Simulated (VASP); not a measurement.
# LuAl3 (Pm-3m) in VASP: further runs, part 2 of 2

VASP 6.6.1.

## (3) Single point, PBEsol

This run uses another cell than the first one, of 17.14 Å³/atom.

Contents of INCAR:

```
SYSTEM = LuAl3
PREC = Accurate
ENCUT = 520
EDIFF = 1E-7
ISMEAR = 1
SIGMA = 0.1
LREAL = .False.
LASPH = .True.
NELM = 100
ALGO = Normal
ISIF = 2
LWAVE = .False.
LCHARG = .False.
GGA = PS
NBANDS = 25
```

Contents of KPOINTS:

```
Automatic mesh
0
Gamma
  6 6 6
  0 0 0
```

Contents of POSCAR:

```
LuAl3
1.0
    4.0930766410      0.0000000000      0.0000000000
    0.0000000000      4.0930766410      0.0000000000
    0.0000000000      0.0000000000      4.0930766410
Lu Al
1 3
Direct
    0.0000000000      0.0000000000      0.0000000000
    0.0000000000      0.5000000000      0.5000000000
    0.5000000000      0.5000000000      0.0000000000
    0.5000000000      0.0000000000      0.5000000000
```

Potentials or basis: VASP PAW PBE potentials, release 64 (Lu, Al).

The run is started by

```console
$ cat potpaw_PBE.64/Lu/POTCAR potpaw_PBE.64/Al/POTCAR > POTCAR
$ mpirun -np 1 vasp_std > vasp.out
```

It took 26 s on 1 thread of Intel Xeon Platinum 8488C (Sapphire Rapids), shared host; peak memory 0.19 GiB.

The run converged. Its results:

| Quantity | Value |
| --- | --- |
| Free energy | -18.9029 eV |
| Pressure | 3.6 GPa |
| Band gap on the k mesh | zero (bands 17 and 18 overlap by 3.36 eV) |

Levels at points of the mesh, in eV from the Fermi level:
```tsv
k point	band 14	band 15	band 16	band 17	band 18	band 19	band 20	band 21
(0.00, 0.00, 0.00)	-3.12	-1.71	-1.71	-1.71	0.93	1.69	1.69	1.69
(0.50, 0.00, 0.00)	-2.06	-2.06	-1.95	0.67	1.18	1.18	1.43	2.31
(0.50, 0.50, 0.00)	-4.66	-4.66	-0.81	-0.81	1.05	1.45	2.57	3.34
(0.50, 0.50, 0.50)	-4.69	-4.25	-2.69	-2.69	-2.69	0.34	4.12	4.12
```

Caveat: the cell stands under pressure; the PAW data sets were made with another functional, which shifts forces and pressure a little; spin-orbit coupling is left out, which moves the levels of the heavy elements.

## (4) Single point, PBEsol

This run uses another cell than the first one, of 17.63 Å³/atom.

Contents of INCAR:

```
SYSTEM = LuAl3
  PREC = Accurate
  ENCUT = 520
  EDIFF = 1E-7
  ISMEAR = 1
  SIGMA = 0.1
  LREAL = .False.
  LASPH = .True.
  NELM = 80
  ALGO = Normal
  ISIF = 2
  LWAVE = .False.
  LCHARG = .False.
  GGA = PS
  NBANDS = 25
```

KPOINTS is that of step 3.

Contents of POSCAR:

```
LuAl3
1.0
    4.1311539591      0.0000000000      0.0000000000
    0.0000000000      4.1311539591      0.0000000000
    0.0000000000      0.0000000000      4.1311539591
Lu Al
1 3
Direct
    0.0000000000      0.0000000000      0.0000000000
    0.0000000000      0.5000000000      0.5000000000
    0.5000000000      0.5000000000      0.0000000000
    0.5000000000      0.0000000000      0.5000000000
```

Potentials or basis: VASP PAW PBE potentials, release 64 (Lu, Al).

The run is started by

```console
$ cat potpaw_PBE.64/Lu/POTCAR potpaw_PBE.64/Al/POTCAR > POTCAR
$ mpirun -np 1 vasp_std > vasp.out
```

OUTCAR:

```text
SYSTEM = LuAl3
   PREC = Accurate
   ENCUT = 520
   EDIFF = 1E-7
   ISMEAR = 1
   LREAL = .False.
   LASPH = .True.
   NELM = 80
   ISIF = 2
   GGA = PS

 ion  position               nearest neighbor table
   1  0.000  0.000  0.000-   2 2.92   3 2.92   4 2.92   2 2.92   4 2.92   2 2.92   3 2.92   2 2.92
                             3 2.92   4 2.92   4 2.92   3 2.92
   2  0.000  0.500  0.500-   1 2.92   3 2.92   4 2.92   1 2.92   3 2.92   1 2.92   4 2.92   1 2.92
                             3 2.92   4 2.92   3 2.92   4 2.92
   3  0.500  0.500  0.000-   1 2.92   2 2.92   4 2.92   2 2.92   4 2.92   1 2.92   4 2.92   4 2.92
                             1 2.92   2 2.92   2 2.92   1 2.92
   4  0.500  0.000  0.500-   1 2.92   2 2.92   3 2.92   1 2.92   3 2.92   2 2.92   3 2.92   3 2.92
[... 758 lines left out ...]
  Total        0.4842057      0.4842057      0.4842057     -0.0000000     -0.0000000      0.0000000
  in kB       11.0033863     11.0033863     11.0033863     -0.0000000     -0.0000000      0.0000000
  external PRESSURE =      11.0033863 kB  Pullay stress =       0.0000000 kB

 VOLUME and BASIS-vectors are now :
 -----------------------------------------------------------------------------
  energy-cutoff  :      520.00
  volume of cell :       70.50
      direct lattice vectors                 reciprocal lattice vectors
     4.131153959  0.000000000  0.000000000     0.242063116  0.000000000  0.000000000
     0.000000000  4.131153959  0.000000000     0.000000000  0.242063116  0.000000000
     0.000000000  0.000000000  4.131153959     0.000000000  0.000000000  0.242063116

 POSITION                                       TOTAL-FORCE (eV/Angst)
 -----------------------------------------------------------------------------------
      0.00000      0.00000      0.00000         0.000000      0.000000      0.000000
      0.00000      2.06558      2.06558         0.000000      0.000000      0.000000
      2.06558      2.06558      0.00000         0.000000      0.000000      0.000000
      2.06558      0.00000      2.06558         0.000000      0.000000      0.000000
 -----------------------------------------------------------------------------------
    total drift:                                0.000000      0.000000      0.000000

  FREE ENERGIE OF THE ION-ELECTRON SYSTEM (eV)
  ---------------------------------------------------
  free  energy   TOTEN  =       -18.9315862703 eV

  energy  without entropy=      -18.9262228806  energy(sigma->0) =      -18.92979847
```

Run time: 23 s. Hardware: 1 thread of Intel Xeon Platinum 8488C (Sapphire Rapids), shared host; peak memory 0.19 GiB.

What came out:

```
Free energy            : -18.9316 eV
Pressure               : 1.1 GPa
Band gap on the k mesh : zero (bands 17 and 18 overlap by 3.21 eV)
```

Levels at points of the mesh, in eV from the Fermi level:
| k point | band 14 | band 15 | band 16 | band 17 | band 18 | band 19 | band 20 | band 21 |
| --- | --- | --- | --- | --- | --- | --- | --- | --- |
| (0.00, 0.00, 0.00) | -3.07 | -1.69 | -1.69 | -1.69 | 0.93 | 1.71 | 1.71 | 1.71 |
| (0.50, 0.00, 0.00) | -2.00 | -2.00 | -1.87 | 0.53 | 1.14 | 1.14 | 1.43 | 2.30 |
| (0.50, 0.50, 0.00) | -4.69 | -4.69 | -0.77 | -0.77 | 1.06 | 1.43 | 2.53 | 3.25 |
| (0.50, 0.50, 0.50) | -4.72 | -4.21 | -2.68 | -2.68 | -2.68 | 0.27 | 4.06 | 4.06 |

Caveat: the PAW data sets were made with another functional, which shifts forces and pressure a little; spin-orbit coupling is left out, which moves the levels of the heavy elements.

## (5) The runs side by side

| cell | gap on the mesh (eV) | pressure (GPa) |
| --- | --- | --- |
| a = 4.054 Å, 4 atoms | none | 6.7 |
| a = 4.093 Å, 4 atoms | none | 3.6 |
| a = 4.131 Å, 4 atoms | none | 1.1 |

Alike in all rows: task single point; level PBEsol; potentials or basis VASP PAW PBE potentials, release 64 (Lu, Al); no spin polarisation; k mesh 6 × 6 × 6; cutoff (eV) 520; smearing methfessel-paxton 0.1 eV.

Caveats: the PAW data sets were made with another functional, which shifts forces and pressure a little; spin-orbit coupling is left out, which moves the levels of the heavy elements; the cell stands under pressure (at least some runs).

Absolute energies hang on the potentials; compare differences alone.
